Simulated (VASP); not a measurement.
# ZrZnF6 (Fm-3m) in VASP: single point with PBEsol

Aim: the single point of ZrZnF6 with PBEsol.

Program: VASP 6.6.1. These are calculated values, not measurements. Logs are shortened: lines on timing, memory, paths and dates and some standing lists are left out, and cuts for length are marked.

**1. Starting point**

Symmetry: Fm-3m, No. 225, cubic system. The conventional cell has a = 8.058 Å, b = 8.058 Å, c = 8.058 Å, α = 90.00°, β = 90.00°, γ = 90.00°. Around Zr (site symmetry m-3m) lie 6 F at 2.01 Å. Around Zn (site symmetry m-3m) lie 6 F at 2.02 Å. F (site symmetry 4mm) has 1 Zr at 2.01 Å and 1 Zn at 2.02 Å as nearest neighbours.

The cell comes from a database or a generator and needn't be the stable form of this composition.

**2. Single point, PBEsol**

INCAR

```
ALGO = Normal
EDIFF = 1E-6
ENCUT = 520
GGA = PS
ISIF = 2
ISMEAR = 0
LASPH = True
LCHARG = False
LREAL = False
LUSENCCL = False
LWAVE = False
NBANDS = 43
NELM = 60
PREC = Accurate
SIGMA = 0.01
```

KPOINTS

```
k-points
0
Gamma
  2 2 2
```

POSCAR

```
ZrZnF6
1.0
    0.0000000000      4.0288961000      4.0288961000
    4.0288961000      0.0000000000      4.0288961000
    4.0288961000      4.0288961000      0.0000000000
Zr Zn F
1 1 6
Direct
    0.0000000000      0.0000000000      0.0000000000
    0.5000000000      0.5000000000      0.5000000000
    0.7501398600      0.2498601400      0.2498601400
    0.2498601400      0.7501398600      0.7501398600
    0.2498601400      0.7501398600      0.2498601400
    0.7501398600      0.2498601400      0.7501398600
    0.2498601400      0.2498601400      0.7501398600
    0.7501398600      0.7501398600      0.2498601400
```

Potentials or basis: VASP PAW PBE potentials, release 64 (Zr_sv, Zn, F).

On the command line:

```
$ cat potpaw_PBE.64/Zr_sv/POTCAR potpaw_PBE.64/Zn/POTCAR potpaw_PBE.64/F/POTCAR > POTCAR
$ mpirun -np 1 vasp_std > vasp.out
```

OUTCAR:

```text
EDIFF = 1E-6
   ENCUT = 520
   GGA = PS
   ISIF = 2
   ISMEAR = 0
   LASPH = True
   LREAL = False
   NELM = 60
   PREC = Accurate

 ion  position               nearest neighbor table
   1  0.000  0.000  0.000-   3 2.01   4 2.01   5 2.01   6 2.01   7 2.01   8 2.01
   2  0.500  0.500  0.500-   3 2.02   4 2.02   5 2.02   6 2.02   7 2.02   8 2.02
   3  0.750  0.250  0.250-   1 2.01   2 2.02
   4  0.250  0.750  0.750-   1 2.01   2 2.02
   5  0.250  0.750  0.250-   1 2.01   2 2.02
   6  0.750  0.250  0.750-   1 2.01   2 2.02
   7  0.250  0.250  0.750-   1 2.01   2 2.02
   8  0.750  0.750  0.250-   1 2.01   2 2.02

  LATTYP: Found a face centered cubic cell.
 ALAT       =     8.0577922000

  Lattice vectors:

 A1 = (   0.0000000000,   4.0288961000,   4.0288961000)
 A2 = (   4.0288961000,   0.0000000000,   4.0288961000)
 A3 = (   4.0288961000,   4.0288961000,   0.0000000000)

Analysis of symmetry for initial positions (statically):
=====================================================================
 Subroutine PRICEL returns:
 Original cell was already a primitive cell.

 Routine SETGRP: Setting up the symmetry group for a
 face centered cubic supercell.

 Subroutine GETGRP returns: Found 48 space group operations
 (whereof 48 operations were pure point group operations)
 out of a pool of 48 trial point group operations.

The static configuration has the point symmetry O_h .

Analysis of symmetry for dynamics (positions and initial velocities):
=====================================================================
 Subroutine PRICEL returns:
 Original cell was already a primitive cell.

 Routine SETGRP: Setting up the symmetry group for a
 face centered cubic supercell.

 Subroutine GETGRP returns: Found 48 space group operations
 (whereof 48 operations were pure point group operations)
 out of a pool of 48 trial point group operations.

The dynamic configuration has the point symmetry O_h .

 Subroutine INISYM returns: Found 48 space group operations
 (whereof 48 operations are pure point group operations),
 and found     1 'primitive' translations

----------------------------------------------------------------------------------------

                                     Primitive cell

  volume of cell :     130.7941

  direct lattice vectors                    reciprocal lattice vectors
     0.000000000  4.028896100  4.028896100    -0.124103473  0.124103473  0.124103473
     4.028896100  0.000000000  4.028896100     0.124103473 -0.124103473  0.124103473
     4.028896100  4.028896100  0.000000000     0.124103473  0.124103473 -0.124103473

  length of vectors
     5.697719506  5.697719506  5.697719506     0.214953521  0.214953521  0.214953521

  position of ions in fractional coordinates (direct lattice)
     0.000000000  0.000000000  0.000000000
     0.500000000  0.500000000  0.500000000
     0.750139860  0.249860140  0.249860140
     0.249860140  0.750139860  0.750139860
     0.249860140  0.750139860  0.249860140
     0.750139860  0.249860140  0.750139860
     0.249860140  0.249860140  0.750139860
     0.750139860  0.750139860  0.249860140

  ion indices of the primitive-cell ions
   primitive index   ion index
                 1           1
                 2           2
                 3           3
                 4           4
                 5           5
                 6           6
                 7           7
                 8           8

----------------------------------------------------------------------------------------

 KPOINTS: k-points

Automatic generation of k-mesh.
 Grid dimensions read from file:
 generate k-points for:    2    2    2

 Generating k-lattice:

  Cartesian coordinates                     Fractional coordinates (reciprocal lattice)
    -0.062051737  0.062051737  0.062051737     0.500000000  0.000000000  0.000000000
     0.062051737 -0.062051737  0.062051737     0.000000000  0.500000000  0.000000000
     0.062051737  0.062051737 -0.062051737     0.000000000  0.000000000  0.500000000

  Length of vectors
     0.107476761  0.107476761  0.107476761

  Shift w.r.t. Gamma in fractional coordinates (k-lattice)
     0.000000000  0.000000000  0.000000000

 Subroutine IBZKPT returns following result:
 ===========================================

 Found      3 irreducible k-points:

 Following reciprocal coordinates:
            Coordinates               Weight
  0.000000  0.000000  0.000000      1.000000
  0.500000  0.000000  0.000000      4.000000
  0.500000  0.500000  0.000000      3.000000
   k-points           NKPTS =      3   k-points in BZ     NKDIM =      3   number of bands    NBANDS=     43
   number of dos      NEDOS =    301   number of ions     NIONS =      8
   total plane-waves  NPLWV =  74088
   dimension x,y,z NGX =    42 NGY =   42 NGZ =   42
   dimension x,y,z NGXF=    84 NGYF=   84 NGZF=   84
   ions per type =               1   1   6
   NGX,Y,Z   is equivalent  to a cutoff of  12.25, 12.25, 12.25 a.u.
   NGXF,Y,Z  is equivalent  to a cutoff of  24.51, 24.51, 24.51 a.u.
 SYSTEM =  unknown system
   PREC   = accura    normal or accurate (medium, high low for compatibility)
   ISTART =      0    job   : 0-new  1-cont  2-samecut
   ICHARG =      2    charge: 1-file 2-atom 10-const
   ISPIN  =      1    spin polarized calculation?
   LNONCOLLINEAR =      F non collinear calculations
   LSORBIT =      F    spin-orbit coupling
   LASPH  =      T    aspherical Exc in radial PAW
   ENCUT  =  520.0 eV  38.22 Ry    6.18 a.u.  10.59 10.59 10.59*2*pi/ulx,y,z
   NELM   =     60;   NELMIN=  2; NELMDL= -5     # of ELM steps
   EDIFF  = 0.1E-05   stopping-criterion for ELM
   LREAL  =      F    real-space projection
   EDIFFG = 0.1E-04   stopping-criterion for IOM
   NSW    =      0    number of steps for IOM
   IBRION =     -1    ionic relax: 0-MD 1-quasi-New 2-CG
   NFREE  =      0    steps in history (QN), initial steepest desc. (CG)
   ISIF   =      2    stress and relaxation
   ISYM   =      2    0-nonsym 1-usesym 2-fastsym
   POTIM  = 0.5000    time-step for ionic-motion
   TEBEG  =    0.0;   TEEND  =   0.0 temperature during run
   PSTRESS=    0.0 pullay stress
   NELECT =      66.0000    total number of electrons
   NUPDOWN=      -1.0000    fix difference up-down
   EMIN   =  10.00;   EMAX   =-10.00  energy-range for DOS
   EFERMI =   0.00;   METHOD = LEGACY
   ISMEAR =     0;   SIGMA  =   0.01  broadening in eV -4-tet -1-fermi 0-gaus
   EFERMI_NEDOS =   21; number of points for ismear=-14 and -15
   IALGO  =     38    algorithm
   IMIX   =      4    mixing-type and parameters
     AMIX     =   0.40;   BMIX     =  1.00
     AMIX_MAG =   1.60;   BMIX_MAG =  1.00
  volume/ion in A,a.u.               =      16.35       110.33
  Fermi-wavevector in a.u.,A,eV,Ry     =   1.303347  2.462969 23.112401  1.698714
  Thomas-Fermi vector in A             =   2.434355
   LORBIT       =      0    0 simple, 1 ext, 2 COOP (PROOUT), +10 PAW based schemes
   GGA     = PS    functional components
   LHFCALC =     F    Hartree Fock is set to
   AEXX    =    0.0000 exact exchange contribution
   IVDW    =     0    specifies the selected vdW correction
   LEPSILON=     F    determine dielectric tensor
   LRPA    =     F    only Hartree local field effects (RPA)
 non-spin polarized calculation
 Gauss-broadening in eV      SIGMA  =   0.01
  energy-cutoff  :      520.00
  volume of cell :      130.79
 maximum number of plane-waves:      3527
   NGX = 21   NGY = 21   NGZ = 21

 number of electron      65.9999975 magnetization

 Free energy of the ion-electron system (eV)
  ---------------------------------------------------
  ext. energy  EPLUGINS =         0.00000000
  ---------------------------------------------------
  free energy    TOTEN  =       -47.94583982 eV

  energy without entropy =      -47.94583982  energy(sigma->0) =      -47.94583982

 E-fermi :  -2.4423     XC(G=0):  -8.3546

 val. band max:       -2.5496928479   @ k =   0.5000   0.0000   0.0000
 cond. band min:       3.5967997120   @ k =   0.5000   0.0000   0.0000
 fundamental gap:      6.1464925599
 Fermi energy:        -2.4422662794

 k-point     1 :       0.0000    0.0000    0.0000
  band No.  band energies     occupation
      1     -49.3226      2.00000
      2     -27.9442      2.00000
      3     -27.9442      2.00000
      4     -27.9442      2.00000
      5     -23.3510      2.00000
      6     -23.0450      2.00000
[... 35 lines left out ...]
     42      10.3789      0.00000
     43      10.3789      0.00000

 k-point     2 :       0.5000    0.0000    0.0000
  band No.  band energies     occupation
      1     -49.3226      2.00000
      2     -27.9581      2.00000
      3     -27.9419      2.00000
      4     -27.9419      2.00000
      5     -23.1096      2.00000
      6     -23.1074      2.00000
[... 35 lines left out ...]
     42      11.0149      0.00000
     43      11.0254      0.00000

 k-point     3 :       0.5000    0.5000    0.0000
  band No.  band energies     occupation
      1     -49.3226      2.00000
      2     -27.9479      2.00000
      3     -27.9460      2.00000
      4     -27.9460      2.00000
      5     -23.3380      2.00000
      6     -23.0400      2.00000
[... 35 lines left out ...]
     42       9.1882      0.00000
     43       9.1883      0.00000

------------------------ aborting loop because EDIFF is reached ----------------------------------------

  FORCE on cell =-STRESS in cart. coord.  units (eV):
  Direction    XX          YY          ZZ          XY          YZ          ZX
  --------------------------------------------------------------------------------------
  -------------------------------------------------------------------------------------
  Total       -0.1866004     -0.1866004     -0.1866004     -0.0000000      0.0000000     -0.0000000
  in kB       -2.2857825     -2.2857825     -2.2857825     -0.0000000      0.0000000     -0.0000000
  external PRESSURE =      -2.2857825 kB  Pullay stress =       0.0000000 kB

 VOLUME and BASIS-vectors are now :
 -----------------------------------------------------------------------------
  energy-cutoff  :      520.00
  volume of cell :      130.79
      direct lattice vectors                 reciprocal lattice vectors
     0.000000000  4.028896100  4.028896100    -0.124103473  0.124103473  0.124103473
     4.028896100  0.000000000  4.028896100     0.124103473 -0.124103473  0.124103473
     4.028896100  4.028896100  0.000000000     0.124103473  0.124103473 -0.124103473

 POSITION                                       TOTAL-FORCE (eV/Angst)
 -----------------------------------------------------------------------------------
      0.00000      0.00000      0.00000         0.000000     -0.000000      0.000000
      4.02890      4.02890      4.02890         0.000000      0.000000      0.000000
      2.01332      4.02890      4.02890        -0.147867      0.000000      0.000000
      6.04447      4.02890      4.02890         0.147867      0.000000      0.000000
      4.02890      2.01332      4.02890         0.000000     -0.147867      0.000000
      4.02890      6.04447      4.02890         0.000000      0.147867      0.000000
      4.02890      4.02890      2.01332         0.000000      0.000000     -0.147867
      4.02890      4.02890      6.04447         0.000000      0.000000      0.147867
 -----------------------------------------------------------------------------------
    total drift:                               -0.000000     -0.000000      0.000000

  FREE ENERGIE OF THE ION-ELECTRON SYSTEM (eV)
  ---------------------------------------------------
  free  energy   TOTEN  =       -47.9458398165 eV

  energy  without entropy=      -47.9458398165  energy(sigma->0) =      -47.94583982
```

It took 23 s on 1 × NVIDIA H100 80GB with 1 thread of AMD EPYC 7R13 (Zen 3), shared host; peak memory 1.3 GiB.

Results:

* Free energy: -47.9458 eV
* Pressure: -0.2 GPa
* Largest force: 0.148 eV/Å
* Band gap on the k mesh: 6.15 eV, direct

Forces in eV/Å, atoms in the order of the input:
```
Zr   0.000  0.000  0.000
Zn   0.000  0.000  0.000
F   -0.148  0.000  0.000
F    0.148  0.000  0.000
F    0.000 -0.148  0.000
F    0.000  0.148  0.000
F    0.000  0.000 -0.148
F    0.000  0.000  0.148
```

Levels at points of the mesh, in eV from the valence-band top:
| k point | band 29 | band 30 | band 31 | band 32 | band 33 | band 34 | band 35 | band 36 | band 37 | band 38 |
| --- | --- | --- | --- | --- | --- | --- | --- | --- | --- | --- |
| (0.00, 0.00, 0.00) | -0.86 | -0.86 | -0.76 | -0.76 | -0.76 | 6.18 | 6.18 | 6.18 | 6.31 | 10.22 |
| (0.50, 0.00, 0.00) | -1.15 | -1.10 | -1.02 | 0.00 | 0.00 | 6.15 | 6.25 | 6.25 | 8.10 | 9.05 |
| (0.50, 0.50, 0.00) | -0.88 | -0.88 | -0.86 | -0.77 | -0.60 | 6.19 | 6.34 | 6.34 | 6.75 | 9.67 |

Caveat: the k mesh is coarse (spacing up to 0.68 Å⁻¹), so the values aren't converged; the PAW data sets were made with another functional, which shifts forces and pressure a little. A k mesh can miss the band edges.
